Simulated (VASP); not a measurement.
# How PAW data sets and SCF solver change a VASP run on Pb (Lead), part 2 of 2

How sensitive are energy and pressure of Pb (Lead) to the PAW data sets and SCF solver? The series runs use LDA. The start is a cell from a database of measured crystal structures.

VASP 6.6.1, plane waves and PAW; the level of theory is named at each step.

Still holding for the runs below: The k-mesh is coarse for a metal.

So far. Step 8 (SCF solver: ALGO = Fast): Against the first of the series the energy stays within 0.01 meV an atom; the pressure moves by +0.07 GPa, after 13 cycles in 2.8 s. Step 9 (SCF solver: ALGO = VeryFast): Against the first of the series the energy stays within 0.01 meV an atom; the pressure moves by +0.04 GPa, after 20 cycles in 3.2 s.

### Step 10. SCF solver: ALGO = All

Level of this step: LDA; plane waves and PAW (Pb_d) (VASP).

The input, INCAR:

```
SYSTEM = Pb
PREC = Accurate
ENCUT = 400
EDIFF = 1E-06
NELM = 100
ISMEAR = -1
SIGMA = 0.05
LREAL = .FALSE.
ALGO = All
GGA = CA
NBANDS = 13
LORBIT = 11
LWAVE = .FALSE.
LCHARG = .FALSE.
KPAR = 2
ISIF = 2
```

The input, POSCAR:

```
Pb
1.0
    0.0000000000      2.4750200000      2.4750200000
    2.4750200000      0.0000000000      2.4750200000
    2.4750200000      2.4750200000      0.0000000000
Pb
1
Direct
    0.0000000000      0.0000000000      0.0000000000
```

The input, KPOINTS:

```
Automatic mesh
0
Gamma
9 9 9
0 0 0
```

PAW data sets: Pb_d (PBE family, release 64).

Command:

```console
$ mpirun -np 2 vasp_std
```

What it wrote:

```text
[... set-up lines as in an earlier step ...]
 entering main loop
       N       E                     dE             d eps       ncg     rms           ort
DAV:   1     0.992177475913E+02    0.99218E+02   -0.63126E+03   455   0.123E+03
DAV:   2     0.178100644489E+00   -0.99040E+02   -0.96099E+02   455   0.283E+02
DAV:   3    -0.423586602648E+01   -0.44140E+01   -0.44034E+01   455   0.678E+01
DAV:   4    -0.433209944259E+01   -0.96233E-01   -0.96214E-01   455   0.105E+01
DAV:   5    -0.433663436071E+01   -0.45349E-02   -0.45348E-02   455   0.209E+00
SDA:   6    -0.426788767565E+01    0.68747E-01   -0.45348E-02   455   0.205E+00   0.000E+00
 gam= 0.000 g(H,U,f)=  0.183E+00 0.220E-01 0.547E-04 ort(H,U,f) = 0.000E+00 0.000E+00 0.000E+00
 gam= 0.000 trial= 0.400  step=  0.2268 mean=  0.4000
CGA:   7    -0.429115705456E+01   -0.23269E-01   -0.23298E-01   455   0.136E-01  -0.158E-03
 gam= 0.066 g(H,U,f)=  0.727E-02 0.626E-02 0.215E-04 ort(H,U,f) =-0.119E-01 0.117E-01 0.362E-04
 gam= 0.066 trial= 0.383  step=  0.9085 mean=  0.3827
[...]
gam= 0.439 trial= 0.459  step=  0.5131 mean=  0.4591
CGA:  10    -0.429850742077E+01   -0.29575E-03   -0.29573E-03   455   0.253E-03   0.357E-06
 gam= 0.219 g(H,U,f)=  0.253E-03 0.978E-07 0.375E-08 ort(H,U,f) =-0.450E-05 0.474E-05 0.120E-06
 gam= 0.219 trial= 0.465  step=  0.4318 mean=  0.4645
CGA:  11    -0.429856208953E+01   -0.54669E-04   -0.54669E-04   455   0.258E-04  -0.186E-08
 gam= 0.102 g(H,U,f)=  0.257E-04 0.741E-07 0.520E-09 ort(H,U,f) = 0.124E-05-0.125E-05 0.108E-07
 gam= 0.102 trial= 0.461  step=  0.8300 mean=  0.4613
CGA:  12    -0.429857278515E+01   -0.10696E-04   -0.10697E-04   455   0.478E-05  -0.263E-08
 gam= 0.185 g(H,U,f)=  0.466E-05 0.118E-06 0.267E-10 ort(H,U,f) = 0.128E-06-0.130E-06-0.639E-10
 gam= 0.185 trial= 0.498  step=  0.6015 mean=  0.4981
CGA:  13    -0.429857422126E+01   -0.14361E-05   -0.14359E-05   455   0.213E-05   0.677E-09
 gam= 0.447 g(H,U,f)=  0.190E-05 0.233E-06 0.239E-09 ort(H,U,f) =-0.125E-06 0.126E-06-0.158E-09
 gam= 0.447 trial= 0.508  step=  0.7507 mean=  0.5085
CGA:  14    -0.429857502201E+01   -0.80076E-06   -0.80079E-06   455   0.822E-06   0.501E-09
 gam= 0.385 g(H,U,f)=  0.814E-06 0.780E-08 0.868E-12 ort(H,U,f) =-0.520E-07 0.525E-07-0.202E-11
 gam= 0.385 trial= 0.533  step=  0.6925 mean=  0.5327
 final diagonalization occupied
   1 F= -.42985750E+01 E0= -.42969970E+01  d E =-.315603E-02
```

Run time: 2.2 s. Hardware: 2 MPI ranks of Intel Xeon 6975P-C (Granite Rapids), shared host; peak memory 0.24 GiB.

Parts of OUTCAR (step 10):

```text
  Total       -0.3919352     -0.3919352     -0.3919352      0.0000000     -0.0000000     -0.0000000
  in kB      -20.7089818    -20.7089818    -20.7089818      0.0000000     -0.0000000     -0.0000000
  external PRESSURE =     -20.7089818 kB  Pullay stress =       0.0000000 kB

 POSITION                                       TOTAL-FORCE (eV/Angst)
 -----------------------------------------------------------------------------------
      0.00000      0.00000      0.00000         0.000000      0.000000      0.000000
 -----------------------------------------------------------------------------------
    total drift:                               -0.000000      0.000000     -0.000000

  FREE ENERGIE OF THE ION-ELECTRON SYSTEM (eV)
  ---------------------------------------------------
  free  energy   TOTEN  =        -4.2985750220 eV

  energy  without entropy=       -4.2954189919  energy(sigma->0) =       -4.29699701

[... 2 parts as in an earlier step ...]

[... 1 further part left out ...]
[key lines of the parts left out:]
E-fermi :   6.7995
```

Against the first of the series the energy stays within 0.01 meV an atom; the pressure moves by +0.01 GPa, after 14 cycles in 2.2 s.

### Step 11. SCF solver: ALGO = Damped

INCAR: that of step 10 with these lines changed.

```diff
@@ -8,3 +8,3 @@
 LREAL = .FALSE.
-ALGO = All
+ALGO = Damped
 GGA = CA
```

POSCAR is that of step 10.

KPOINTS is that of step 10.

Command:

```console
$ mpirun -np 2 vasp_std
```

What it wrote:

```text
[... set-up lines as in an earlier step ...]
 entering main loop
       N       E                     dE             d eps       ncg     rms           ort
DAV:   1     0.163715734002E+03    0.16372E+03   -0.57354E+03   455   0.123E+03
DAV:   2     0.387229379760E+02   -0.12499E+03   -0.12156E+03   455   0.325E+02
DAV:   3     0.452080344698E+01   -0.34202E+02   -0.33450E+02   455   0.185E+02
DAV:   4    -0.264733478625E+01   -0.71681E+01   -0.71273E+01   455   0.904E+01
[...]
DMP:  17    -0.429857288840E+01   -0.96341E-06   -0.28442E-05   455   0.793E-05  -0.214E-05
DMP:  18    -0.429857470593E+01   -0.18175E-05   -0.69530E-06   455   0.984E-06   0.198E-05
DMP:  19    -0.429857497911E+01   -0.27318E-06   -0.33115E-06   455   0.969E-06  -0.369E-06
 final diagonalization occupied
   1 F= -.42985750E+01 E0= -.42969971E+01  d E =-.315585E-02
```

It took 2.4 s on 2 MPI ranks; peak memory 0.23 GiB; 4 s of CPU time.

Parts of OUTCAR (step 11):

```text
  Total       -0.3835382     -0.3835382     -0.3835382     -0.0000000     -0.0000000     -0.0000000
  in kB      -20.2653025    -20.2653025    -20.2653025     -0.0000000     -0.0000000     -0.0000000
  external PRESSURE =     -20.2653025 kB  Pullay stress =       0.0000000 kB

 POSITION                                       TOTAL-FORCE (eV/Angst)
 -----------------------------------------------------------------------------------
      0.00000      0.00000      0.00000        -0.000000     -0.000000     -0.000000
 -----------------------------------------------------------------------------------
    total drift:                               -0.000000      0.000000     -0.000000

  FREE ENERGIE OF THE ION-ELECTRON SYSTEM (eV)
  ---------------------------------------------------
  free  energy   TOTEN  =        -4.2985749791 eV

  energy  without entropy=       -4.2954191251  energy(sigma->0) =       -4.29699705

[... 2 parts as in an earlier step ...]

[... 1 further part left out ...]
[key lines of the parts left out:]
E-fermi :   6.7994
```

Against the first of the series the energy stays within 0.01 meV an atom; the pressure moves by +0.06 GPa, after 19 cycles in 2.4 s.

### Step 12. SCF solver: AMIX = 0.1, BMIX = 0.01

INCAR: that of step 11 with these lines changed.

```diff
@@ -8,3 +8,3 @@
 LREAL = .FALSE.
-ALGO = Damped
+ALGO = Normal
 GGA = CA
@@ -16 +16,3 @@
 ISIF = 2
+AMIX = 0.1
+BMIX = 0.01
```

POSCAR is that of step 11.

KPOINTS is that of step 11.

Command:

```console
$ mpirun -np 2 vasp_std
```

What it wrote:

```text
[... set-up lines as in an earlier step ...]
 entering main loop
       N       E                     dE             d eps       ncg     rms          rms(c)
[... 5 cycles as in an earlier step ...]
DAV:   6    -0.432427886071E+01    0.12356E-01   -0.49489E-03  1152   0.121E+00    0.713E-01
DAV:   7    -0.429916979647E+01    0.25109E-01   -0.80961E-02  1190   0.536E+00    0.137E-01
DAV:   8    -0.429885980734E+01    0.30999E-03   -0.15104E-03  1085   0.564E-01    0.847E-02
DAV:   9    -0.429857484683E+01    0.28496E-03   -0.19713E-04  1185   0.261E-01    0.101E-02
DAV:  10    -0.429857518684E+01   -0.34000E-06   -0.61466E-06  1163   0.427E-02
   1 F= -.42985752E+01 E0= -.42969969E+01  d E =-.315651E-02
```

It took 1.8 s on 2 MPI ranks; peak memory 0.23 GiB; 2.7 s of CPU time.

Parts of OUTCAR (step 12):

```text
  Total       -0.3356449     -0.3356449     -0.3356449      0.0000000      0.0000000     -0.0000000
  in kB      -17.7347266    -17.7347266    -17.7347266      0.0000000      0.0000000     -0.0000000
  external PRESSURE =     -17.7347266 kB  Pullay stress =       0.0000000 kB

  FREE ENERGIE OF THE ION-ELECTRON SYSTEM (eV)
  ---------------------------------------------------
  free  energy   TOTEN  =        -4.2985751868 eV

  energy  without entropy=       -4.2954186777  energy(sigma->0) =       -4.29699693

[... 3 parts as in an earlier step ...]

[... 1 further part left out ...]
[key lines of the parts left out:]
E-fermi :   6.7990
```

Against the first of the series the energy stays within 0.01 meV an atom; the pressure moves by +0.31 GPa, after 10 cycles in 1.8 s.

### Step 13. SCF solver: AMIX = 0.8

INCAR: that of step 12 with these lines changed.

```diff
@@ -16,3 +16,2 @@
 ISIF = 2
-AMIX = 0.1
-BMIX = 0.01
+AMIX = 0.8
```

POSCAR is that of step 12.

KPOINTS is that of step 12.

Command:

```console
$ mpirun -np 2 vasp_std
```

What it wrote:

```text
[... set-up lines as in an earlier step ...]
 entering main loop
       N       E                     dE             d eps       ncg     rms          rms(c)
[... 5 cycles as in an earlier step ...]
DAV:   6    -0.430191658025E+01    0.34718E-01   -0.19094E-01  1170   0.846E+00    0.337E-01
DAV:   7    -0.429856667957E+01    0.33499E-02   -0.15349E-02  1165   0.255E+00    0.662E-02
DAV:   8    -0.429856952978E+01   -0.28502E-05   -0.17240E-04  1150   0.127E-01    0.250E-02
DAV:   9    -0.429857431489E+01   -0.47851E-05   -0.84447E-06  1189   0.270E-02    0.441E-03
DAV:  10    -0.429857522941E+01   -0.91452E-06   -0.73178E-07   765   0.157E-02
   1 F= -.42985752E+01 E0= -.42969973E+01  d E =-.315596E-02
```

It took 1.8 s on 2 MPI ranks; peak memory 0.22 GiB; 2.8 s of CPU time.

Parts of OUTCAR (step 13):

```text
  Total       -0.3792420     -0.3792420     -0.3792420     -0.0000000     -0.0000000      0.0000000
  in kB      -20.0382995    -20.0382995    -20.0382995     -0.0000000     -0.0000000      0.0000000
  external PRESSURE =     -20.0382995 kB  Pullay stress =       0.0000000 kB

 POSITION                                       TOTAL-FORCE (eV/Angst)
 -----------------------------------------------------------------------------------
      0.00000      0.00000      0.00000         0.000000      0.000000      0.000000
 -----------------------------------------------------------------------------------
    total drift:                                0.000000      0.000000     -0.000000

  FREE ENERGIE OF THE ION-ELECTRON SYSTEM (eV)
  ---------------------------------------------------
  free  energy   TOTEN  =        -4.2985752294 eV

  energy  without entropy=       -4.2954192732  energy(sigma->0) =       -4.29699725

[... 2 parts as in an earlier step ...]

[... 1 further part left out ...]
[key lines of the parts left out:]
E-fermi :   6.7995
```

Against the first of the series the energy stays within 0.01 meV an atom; the pressure moves by +0.08 GPa, after 10 cycles in 1.8 s.

### Step 14. SCF solver: IMIX = 1, AMIX = 0.2

INCAR: that of step 13 with these lines changed.

```diff
@@ -16,2 +16,3 @@
 ISIF = 2
-AMIX = 0.8
+IMIX = 1
+AMIX = 0.2
```

POSCAR is that of step 13.

KPOINTS is that of step 13.

Command:

```console
$ mpirun -np 2 vasp_std
```

What it wrote:

```text
[... set-up lines as in an earlier step ...]
 entering main loop
       N       E                     dE             d eps       ncg     rms          rms(c)
[... 5 cycles as in an earlier step ...]
DAV:   6    -0.431704775845E+01    0.19587E-01   -0.12400E-02  1143   0.205E+00    0.596E-01
DAV:   7    -0.430777087841E+01    0.92769E-02   -0.56321E-03  1200   0.134E+00    0.412E-01
DAV:   8    -0.430331980201E+01    0.44511E-02   -0.23886E-03  1175   0.880E-01    0.290E-01
DAV:   9    -0.430111436710E+01    0.22054E-02   -0.10506E-03  1200   0.580E-01    0.209E-01
[...]
DAV:  23    -0.429857846535E+01    0.16976E-05   -0.11874E-07   620   0.350E-03    0.744E-03
DAV:  24    -0.429857737175E+01    0.10936E-05   -0.65935E-08   620   0.283E-03    0.601E-03
DAV:  25    -0.429857666744E+01    0.70432E-06   -0.49008E-08   630   0.244E-03
   1 F= -.42985767E+01 E0= -.42969987E+01  d E =-.315587E-02
```

Run time: 3.2 s. Hardware: 2 MPI ranks; peak memory 0.23 GiB.

From OUTCAR (step 14):

```text
  Total       -0.3801518     -0.3801518     -0.3801518      0.0000000      0.0000000      0.0000000
  in kB      -20.0863707    -20.0863707    -20.0863707      0.0000000      0.0000000      0.0000000
  external PRESSURE =     -20.0863707 kB  Pullay stress =       0.0000000 kB

 POSITION                                       TOTAL-FORCE (eV/Angst)
 -----------------------------------------------------------------------------------
      0.00000      0.00000      0.00000        -0.000000     -0.000000      0.000000
 -----------------------------------------------------------------------------------
    total drift:                                0.000000      0.000000     -0.000000

  FREE ENERGIE OF THE ION-ELECTRON SYSTEM (eV)
  ---------------------------------------------------
  free  energy   TOTEN  =        -4.2985766674 eV

  energy  without entropy=       -4.2954207998  energy(sigma->0) =       -4.29699873

[... 2 parts as in an earlier step ...]

[... 1 further part left out ...]
[key lines of the parts left out:]
E-fermi :   6.7995
```

Against the first of the series the energy stays within 0.01 meV an atom; the pressure moves by +0.07 GPa, after 25 cycles in 3.2 s.

### Step 15. The SCF solver series as a table

This step: convergence of LDA results with the solver; plane waves and PAW (VASP 6.6.1).

This step runs nothing: it gathers the runs above.

Differences are taken from the run with ALGO = Normal. Results of the series, by row:

```
                setting     status  energy less the reference (meV/atom)  pressure (GPa)  SCF cycles  wall time (s)
          ALGO = Normal  converged                                     0          -2.082          10            2.4
            ALGO = Fast  converged                               4.00e-5          -2.016          13            2.8
        ALGO = VeryFast  converged                               1.30e-4           -2.04          20            3.2
             ALGO = All  converged                               3.40e-4          -2.071          14            2.2
          ALGO = Damped  converged                               3.00e-4          -2.027          19            2.4
AMIX = 0.1, BMIX = 0.01  converged                               4.20e-4          -1.773          10            1.8
             AMIX = 0.8  converged                               1.00e-4          -2.004          10            1.8
   IMIX = 1, AMIX = 0.2  converged                              -0.00138          -2.009          25            3.2
```

### Step 16. Outcome

```json
{
 "spread of the pressure over the PAW data sets": "0.606 GPa",
 "fewest SCF cycles": "ALGO = Normal; AMIX = 0.1, BMIX = 0.01; AMIX = 0.8 (10)",
 "most SCF cycles among converged runs": "IMIX = 1, AMIX = 0.2 (25)",
 "spread of the pressure over the SCF solver": "0.308 GPa",
 "spread of the energy over the SCF solver": "0.0018 meV/atom"
}
```

What this shows: The choice of data set moves the pressure between -2.53 GPa (gw 64: Pb_d_GW) and -1.92 GPa (minimal 64: Pb); all ran at 400 eV. All SCF solvers that converged agree within 0.05 meV an atom. The fastest converged run is AMIX = 0.1, BMIX = 0.01, at 1.8 s against 2.4 s; on a shared host such times are rough. Yet the pressure of AMIX = 0.1, BMIX = 0.01 is +0.31 GPa off: EDIFF tests the energy, which is second order in the error of the density, while the stress is first order. Data sets differ in their zero of energy, so energies are not compared. Forces vanish by symmetry in this cell, so the series can't test them.

[Lines on the potential files, build, host, timing and source positions are cut from VASP's logs without a mark.]

[Logs are printed without paths, hosts, clocks, repeated set-up lines and the standing remarks that a program may print on its own settings, such as how far it seeks lower states.]

[Hosts, paths, dates, database ids (printed as entryN), source tags and the programs' standing remarks are cut or masked in the printed files.]

[A measured line is paired with the nearest computed mode of its activity, which favours agreement.]

[In band tables of VASP the shares of atoms and orbitals are scaled to a sum of 1 inside the atoms' spheres.]
